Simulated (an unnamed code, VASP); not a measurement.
# One calculation of LaZn, two programs

```xyz
2
Lattice="3.6802 0.0000 0.0000 0.0000 3.6802 0.0000 0.0000 0.0000 3.6802" Properties=species:S:1:pos:R:3 pbc="T T T"
La    0.0000    0.0000    0.0000
Zn    1.8401    1.8401    1.8401
```

Change from the starting cell: volume scaled by 0.9405.

Alike in both runs: task single point; functional PBE; k mesh 9 × 9 × 9; occupations fermi-dirac, width 0.08 eV; no spin polarisation.

|  | VASP | unnamed code |
| --- | --- | --- |
| version | VASP 6.6.1 | unnamed code |
| potentials or method | VASP PAW PBE potentials, release 64 (La, Zn), cutoff 520 eV | all-electron LAPW, scalar-relativistic |

```csv
,VASP,unnamed code,unnamed code less VASP
pressure (GPa),3.8,3.8,-0.02
```

The unnamed code ran all-electron here, so the differences hold the error of VASP's frozen core and of both bases.

The runs have no spin-orbit coupling, so splittings on La are missing.
